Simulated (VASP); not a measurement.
# LiMg (P4/mmm) in VASP: single point with r2SCAN

Aim: the single point of LiMg with r2SCAN.

Everything below comes from runs of VASP 6.6.1. Logs are shortened: lines on timing, memory, paths and dates and some standing lists are left out, and cuts for length are marked.

### Step 1. The cell of the first run

The structure is tetragonal, space group P4/mmm (No. 123). The conventional cell has a = 3.559 Å, b = 3.559 Å, c = 3.690 Å, α = 90.00°, β = 90.00°, γ = 90.00°. Li (site symmetry 4/mmm) has 8 Mg at 3.12 Å and 4 Li at 3.56 Å as nearest neighbours. Mg (site symmetry 4/mmm) has 8 Li at 3.12 Å and 4 Mg at 3.56 Å as nearest neighbours.

The cell comes from a database or a generator and needn't be the stable form of this composition.

### Step 2. Single point, r2SCAN (functional r2SCAN, strained and moved within the space group)

POSCAR

```
LiMg
1.0
    3.5593570616      0.0000000000      0.0000000000
    0.0000000000      3.5593570616      0.0000000000
    0.0000000000      0.0000000000      3.6898473243
Li Mg
1 1
Direct
    0.0000000000      0.0000000000      0.0000000000
    0.5000000000      0.5000000000      0.5000000000
```

INCAR.step1

```
SYSTEM = LiMg
  PREC = Accurate
  ENCUT = 520
  ISMEAR = 0
  SIGMA = 0.1
  LREAL = .FALSE.
  LASPH = .TRUE.
  NELM = 100
  NBANDS = 10
  GGA = PE
  ALGO = Normal
  EDIFF = 1E-4
  LWAVE = .TRUE.
  LCHARG = .FALSE.
```

INCAR.step2

```
SYSTEM = LiMg
  PREC = Accurate
  ENCUT = 520
  EDIFF = 1E-7
  ISMEAR = 0
  SIGMA = 0.1
  LREAL = .FALSE.
  LASPH = .TRUE.
  NELM = 100
  ALGO = Normal
  ISIF = 2
  LWAVE = .FALSE.
  LCHARG = .FALSE.
  METAGGA = R2SCAN
  LMIXTAU = .TRUE.
  NBANDS = 10
  ISTART = 1
```

KPOINTS

```
regular mesh
0
G
  12 12 12
  0 0 0
```

Potentials or basis: VASP PAW PBE potentials, release 64 (Li_sv, Mg).

Run with:

```sh
$ cat potpaw_PBE.64/Li_sv/POTCAR potpaw_PBE.64/Mg/POTCAR > POTCAR
$ cp INCAR.step1 INCAR
$ mpirun -np 1 vasp_std > vasp.out
$ cp INCAR.step2 INCAR
$ mpirun -np 1 vasp_std > vasp.out
```

OUTCAR:

```text
SYSTEM = LiMg
   PREC = Accurate
   ENCUT = 520
   EDIFF = 1E-7
   ISMEAR = 0
   LREAL = .FALSE.
   LASPH = .TRUE.
   NELM = 100
   ISIF = 2
   METAGGA = R2SCAN
   ISTART = 1

 ion  position               nearest neighbor table
   1  0.000  0.000  0.000-   2 3.12   2 3.12   2 3.12   2 3.12   2 3.12   2 3.12   2 3.12   2 3.12

   2  0.500  0.500  0.500-   1 3.12   1 3.12   1 3.12   1 3.12   1 3.12   1 3.12   1 3.12   1 3.12

  LATTYP: Found a simple tetragonal cell.
 ALAT       =     3.5593570616
 C/A-ratio  =     1.0366611892

  Lattice vectors:

 A1 = (   3.5593570616,   0.0000000000,   0.0000000000)
 A2 = (   0.0000000000,   3.5593570616,   0.0000000000)
 A3 = (   0.0000000000,   0.0000000000,   3.6898473243)

Analysis of symmetry for initial positions (statically):
=====================================================================
 Subroutine PRICEL returns:
 Original cell was already a primitive cell.

 Routine SETGRP: Setting up the symmetry group for a
 simple tetragonal supercell.

 Subroutine GETGRP returns: Found 16 space group operations
 (whereof 16 operations were pure point group operations)
 out of a pool of 16 trial point group operations.

The static configuration has the point symmetry D_4h.

Analysis of symmetry for dynamics (positions and initial velocities):
=====================================================================
 Subroutine PRICEL returns:
 Original cell was already a primitive cell.

 Routine SETGRP: Setting up the symmetry group for a
 simple tetragonal supercell.

 Subroutine GETGRP returns: Found 16 space group operations
 (whereof 16 operations were pure point group operations)
 out of a pool of 16 trial point group operations.

The dynamic configuration has the point symmetry D_4h.

 Subroutine INISYM returns: Found 16 space group operations
 (whereof 16 operations are pure point group operations),
 and found     1 'primitive' translations

----------------------------------------------------------------------------------------

                                     Primitive cell

  volume of cell :      46.7468

  direct lattice vectors                    reciprocal lattice vectors
     3.559357062  0.000000000  0.000000000     0.280949616  0.000000000  0.000000000
     0.000000000  3.559357062  0.000000000     0.000000000  0.280949616  0.000000000
     0.000000000  0.000000000  3.689847324     0.000000000  0.000000000  0.271013923

  length of vectors
     3.559357062  3.559357062  3.689847324     0.280949616  0.280949616  0.271013923

  position of ions in fractional coordinates (direct lattice)
     0.000000000  0.000000000  0.000000000
     0.500000000  0.500000000  0.500000000

  ion indices of the primitive-cell ions
   primitive index   ion index
                 1           1
                 2           2

----------------------------------------------------------------------------------------

 KPOINTS: regular mesh

Automatic generation of k-mesh.
 Grid dimensions read from file:
 generate k-points for:   12   12   12

 Generating k-lattice:

  Cartesian coordinates                     Fractional coordinates (reciprocal lattice)
     0.023412468  0.000000000  0.000000000     0.083333333  0.000000000  0.000000000
     0.000000000  0.023412468  0.000000000     0.000000000  0.083333333  0.000000000
     0.000000000  0.000000000  0.022584494     0.000000000  0.000000000  0.083333333

  Length of vectors
     0.023412468  0.023412468  0.022584494

  Shift w.r.t. Gamma in fractional coordinates (k-lattice)
     0.000000000  0.000000000  0.000000000

 Subroutine IBZKPT returns following result:
 ===========================================

 Found    196 irreducible k-points:

 Following reciprocal coordinates:
            Coordinates               Weight
  0.000000  0.000000  0.000000      1.000000
  0.083333  0.000000  0.000000      4.000000
  0.166667  0.000000  0.000000      4.000000
  0.250000  0.000000  0.000000      4.000000
  0.333333  0.000000  0.000000      4.000000
  0.416667  0.000000  0.000000      4.000000
[... 16 lines left out ...]
  0.333333  0.333333  0.000000      4.000000
  0.416667  0.333333  0.000000      8.000000
 [... further k-points ...]
   k-points           NKPTS =    196   k-points in BZ     NKDIM =    196   number of bands    NBANDS=     10
   number of dos      NEDOS =    301   number of ions     NIONS =      2
   total plane-waves  NPLWV =  21952
   dimension x,y,z NGX =    28 NGY =   28 NGZ =   28
   dimension x,y,z NGXF=    56 NGYF=   56 NGZF=   56
   ions per type =               1   1
   NGX,Y,Z   is equivalent  to a cutoff of  13.08, 13.08, 12.62 a.u.
   NGXF,Y,Z  is equivalent  to a cutoff of  26.16, 26.16, 25.23 a.u.
 SYSTEM =  LiMg
   PREC   = accura    normal or accurate (medium, high low for compatibility)
   ISTART =      1    job   : 0-new  1-cont  2-samecut
   ICHARG =      0    charge: 1-file 2-atom 10-const
   ISPIN  =      1    spin polarized calculation?
   LNONCOLLINEAR =      F non collinear calculations
   LSORBIT =      F    spin-orbit coupling
   LASPH  =      T    aspherical Exc in radial PAW
   ENCUT  =  520.0 eV  38.22 Ry    6.18 a.u.   6.62  6.62  6.86*2*pi/ulx,y,z
   NELM   =    100;   NELMIN=  2; NELMDL=  0     # of ELM steps
   EDIFF  = 0.1E-06   stopping-criterion for ELM
   LREAL  =      F    real-space projection
   EDIFFG = 0.1E-05   stopping-criterion for IOM
   NSW    =      0    number of steps for IOM
   IBRION =     -1    ionic relax: 0-MD 1-quasi-New 2-CG
   NFREE  =      0    steps in history (QN), initial steepest desc. (CG)
   ISIF   =      2    stress and relaxation
   ISYM   =      2    0-nonsym 1-usesym 2-fastsym
   POTIM  = 0.5000    time-step for ionic-motion
   TEBEG  =    0.0;   TEEND  =   0.0 temperature during run
   PSTRESS=    0.0 pullay stress
   NELECT =       5.0000    total number of electrons
   NUPDOWN=      -1.0000    fix difference up-down
   EMIN   =  10.00;   EMAX   =-10.00  energy-range for DOS
   EFERMI =   0.00;   METHOD = LEGACY
   ISMEAR =     0;   SIGMA  =   0.10  broadening in eV -4-tet -1-fermi 0-gaus
   EFERMI_NEDOS =   21; number of points for ismear=-14 and -15
   IALGO  =     38    algorithm
   IMIX   =      4    mixing-type and parameters
     AMIX     =   0.40;   BMIX     =  1.00
     AMIX_MAG =   1.60;   BMIX_MAG =  1.00
  volume/ion in A,a.u.               =      23.37       157.73
  Fermi-wavevector in a.u.,A,eV,Ry     =   0.777107  1.468520  8.216501  0.603896
  Thomas-Fermi vector in A             =   1.879725
   LORBIT       =      0    0 simple, 1 ext, 2 COOP (PROOUT), +10 PAW based schemes
   METAGGA = R2SCAN    functional components
   LHFCALC =     F    Hartree Fock is set to
   AEXX    =    0.0000 exact exchange contribution
   IVDW    =     0    specifies the selected vdW correction
   LEPSILON=     F    determine dielectric tensor
   LRPA    =     F    only Hartree local field effects (RPA)
 non-spin polarized calculation
 Gauss-broadening in eV      SIGMA  =   0.10
  energy-cutoff  :      520.00
  volume of cell :       46.75
 maximum number of plane-waves:      1278
 NGX is ok and might be reduce to    28
   NGX = 13   NGY = 13   NGZ = 13

 number of electron       5.0000001 magnetization

 Free energy of the ion-electron system (eV)
  ---------------------------------------------------
  ext. energy  EPLUGINS =         0.00000000
  ---------------------------------------------------
  free energy    TOTEN  =        -6.57754251 eV

  energy without entropy =       -6.57265295  energy(sigma->0) =       -6.57509773

 E-fermi :   1.2407     XC(G=0):  -8.1139

 val. band max:        1.2361414141   @ k =   0.5000   0.3333   0.3333
 cond. band min:       1.2456454320   @ k =   0.3333   0.0833   0.1667
 fundamental gap:      0.0095040179
 Fermi energy:         1.2407031664

 k-point     1 :       0.0000    0.0000    0.0000
  band No.  band energies     occupation
      1     -46.7680      2.00000
      2      -4.2779      2.00000
      3       5.6703      0.00000
      4       6.5089      0.00000
      5       6.5089      0.00000
      6       6.8607      0.00000
      7       7.2924      0.00000
      8      12.2987      0.00000
      9      16.6610      0.00000
     10      16.8865      0.00000

 k-point     2 :       0.0833    0.0000    0.0000
  band No.  band energies     occupation
      1     -46.7679      2.00000
      2      -4.1987      2.00000
      3       5.1855      0.00000
      4       5.7519      0.00000
      5       6.5899      0.00000
      6       7.0336      0.00000
      7       8.5070      0.00000
      8      12.4681      0.00000
      9      15.3813      0.00000
     10      16.0182      0.00000

 k-point     3 :       0.1667    0.0000    0.0000
  band No.  band energies     occupation
      1     -46.7677      2.00000
      2      -3.9622      2.00000
      3       3.6567      0.00000
      4       5.9965      0.00000
      5       6.8327      0.00000
      6       7.2921      0.00000
      7       9.8459      0.00000
      8      13.0431      0.00000
      9      13.8075      0.00000
     10      14.5564      0.00000

 k-point     4 :       0.2500    0.0000    0.0000
  band No.  band energies     occupation
      1     -46.7673      2.00000
      2      -3.5720      2.00000
      3       2.2335      0.00000
      4       6.4034      0.00000
      5       7.2362      0.00000
      6       7.7124      0.00000
      7      10.7263      0.00000
      8      12.3088      0.00000
      9      13.0980      0.00000
     10      13.7262      0.00000
[... 222 lines left out ...]
 k-point    22 :       0.5000    0.2500    0.0000
  band No.  band energies     occupation
      1     -46.7663      2.00000
      2      -1.1748      2.00000
      3      -0.1708      2.00000
      4       5.0369      0.00000
      5       5.7114      0.00000
      6       9.0844      0.00000
      7       9.6534      0.00000
      8      10.8452      0.00000
      9      12.3405      0.00000
     10      15.2479      0.00000

 k-point    23 :       0.3333    0.3333    0.0000
  band No.  band energies     occupation
      1     -46.7662      2.00000
      2      -1.7702      2.00000
      3       1.4792      0.00074
      4       3.0905      0.00000
      5       6.3162      0.00000
      6       8.2800      0.00000
      7      10.6068      0.00000
      8      11.9244      0.00000
      9      12.6396      0.00000
     10      12.9203      0.00000

 k-point    24 :       0.4167    0.3333    0.0000
  band No.  band energies     occupation
      1     -46.7660      2.00000
      2      -1.1007      2.00000
      3       0.8192      2.00000
      4       3.2554      0.00000
      5       5.2288      0.00000
      6       9.0028      0.00000
      7      11.0090      0.00000
      8      11.1002      0.00000
      9      12.5856      0.00000
     10      13.0742      0.00000

 [... further k-points ...]
[... 5 lines left out ...]
  --------------------------------------------------------------------------------------
  -------------------------------------------------------------------------------------
  Total       -0.9059069     -0.9059069     -0.9437132      0.0000000     -0.0000000      0.0000000
  in kB      -31.0486436    -31.0486436    -32.3443996      0.0000000     -0.0000000      0.0000000
  external PRESSURE =     -31.4805623 kB  Pullay stress =       0.0000000 kB

 VOLUME and BASIS-vectors are now :
 -----------------------------------------------------------------------------
  energy-cutoff  :      520.00
  volume of cell :       46.75
      direct lattice vectors                 reciprocal lattice vectors
     3.559357062  0.000000000  0.000000000     0.280949616  0.000000000  0.000000000
     0.000000000  3.559357062  0.000000000     0.000000000  0.280949616  0.000000000
     0.000000000  0.000000000  3.689847324     0.000000000  0.000000000  0.271013923

 POSITION                                       TOTAL-FORCE (eV/Angst)
 -----------------------------------------------------------------------------------
      0.00000      0.00000      0.00000         0.000000      0.000000      0.000000
      1.77968      1.77968      1.84492         0.000000      0.000000      0.000000
 -----------------------------------------------------------------------------------
    total drift:                               -0.000000     -0.000000     -0.000000

  FREE ENERGIE OF THE ION-ELECTRON SYSTEM (eV)
  ---------------------------------------------------
  free  energy   TOTEN  =        -6.5775425051 eV

  energy  without entropy=       -6.5726529491  energy(sigma->0) =       -6.57509773
```

Wall time 3.7 min (1 thread of AMD EPYC 9R14 (Zen 4), shared host); peak memory 0.2 GiB.

What came out:

```yaml
Free_energy: -6.5775 eV
Band_gap_on_the_k_mesh: none (metal or under the smearing width)
```

Levels at points of the mesh, in eV from the Fermi level:
```tsv
k point	band 1	band 2	band 3	band 4	band 5	band 6	band 7
(0.00, 0.00, 0.00)	-48.01	-5.52	4.43	5.27	5.27	5.62	6.05
(0.50, 0.00, 0.00)	-48.01	-3.20	-1.97	7.07	7.72	7.86	8.13
(0.50, 0.50, 0.00)	-48.01	-0.44	-0.44	0.36	2.23	9.74	10.32
(0.00, 0.00, 0.50)	-48.01	-3.45	-2.10	7.70	7.70	8.24	8.33
(0.50, 0.00, 0.50)	-48.01	-0.64	-0.57	0.05	2.09	10.28	10.91
(0.50, 0.50, 0.50)	-48.01	2.40	2.40	2.41	2.41	2.43	2.57
```

Caveat: the cutoff is under 1.25 times the usual one of these potentials, so pressure, stress and relaxed cells hold a basis-set (Pulay) error; the PAW data sets were made with another functional, which shifts forces and pressure a little.
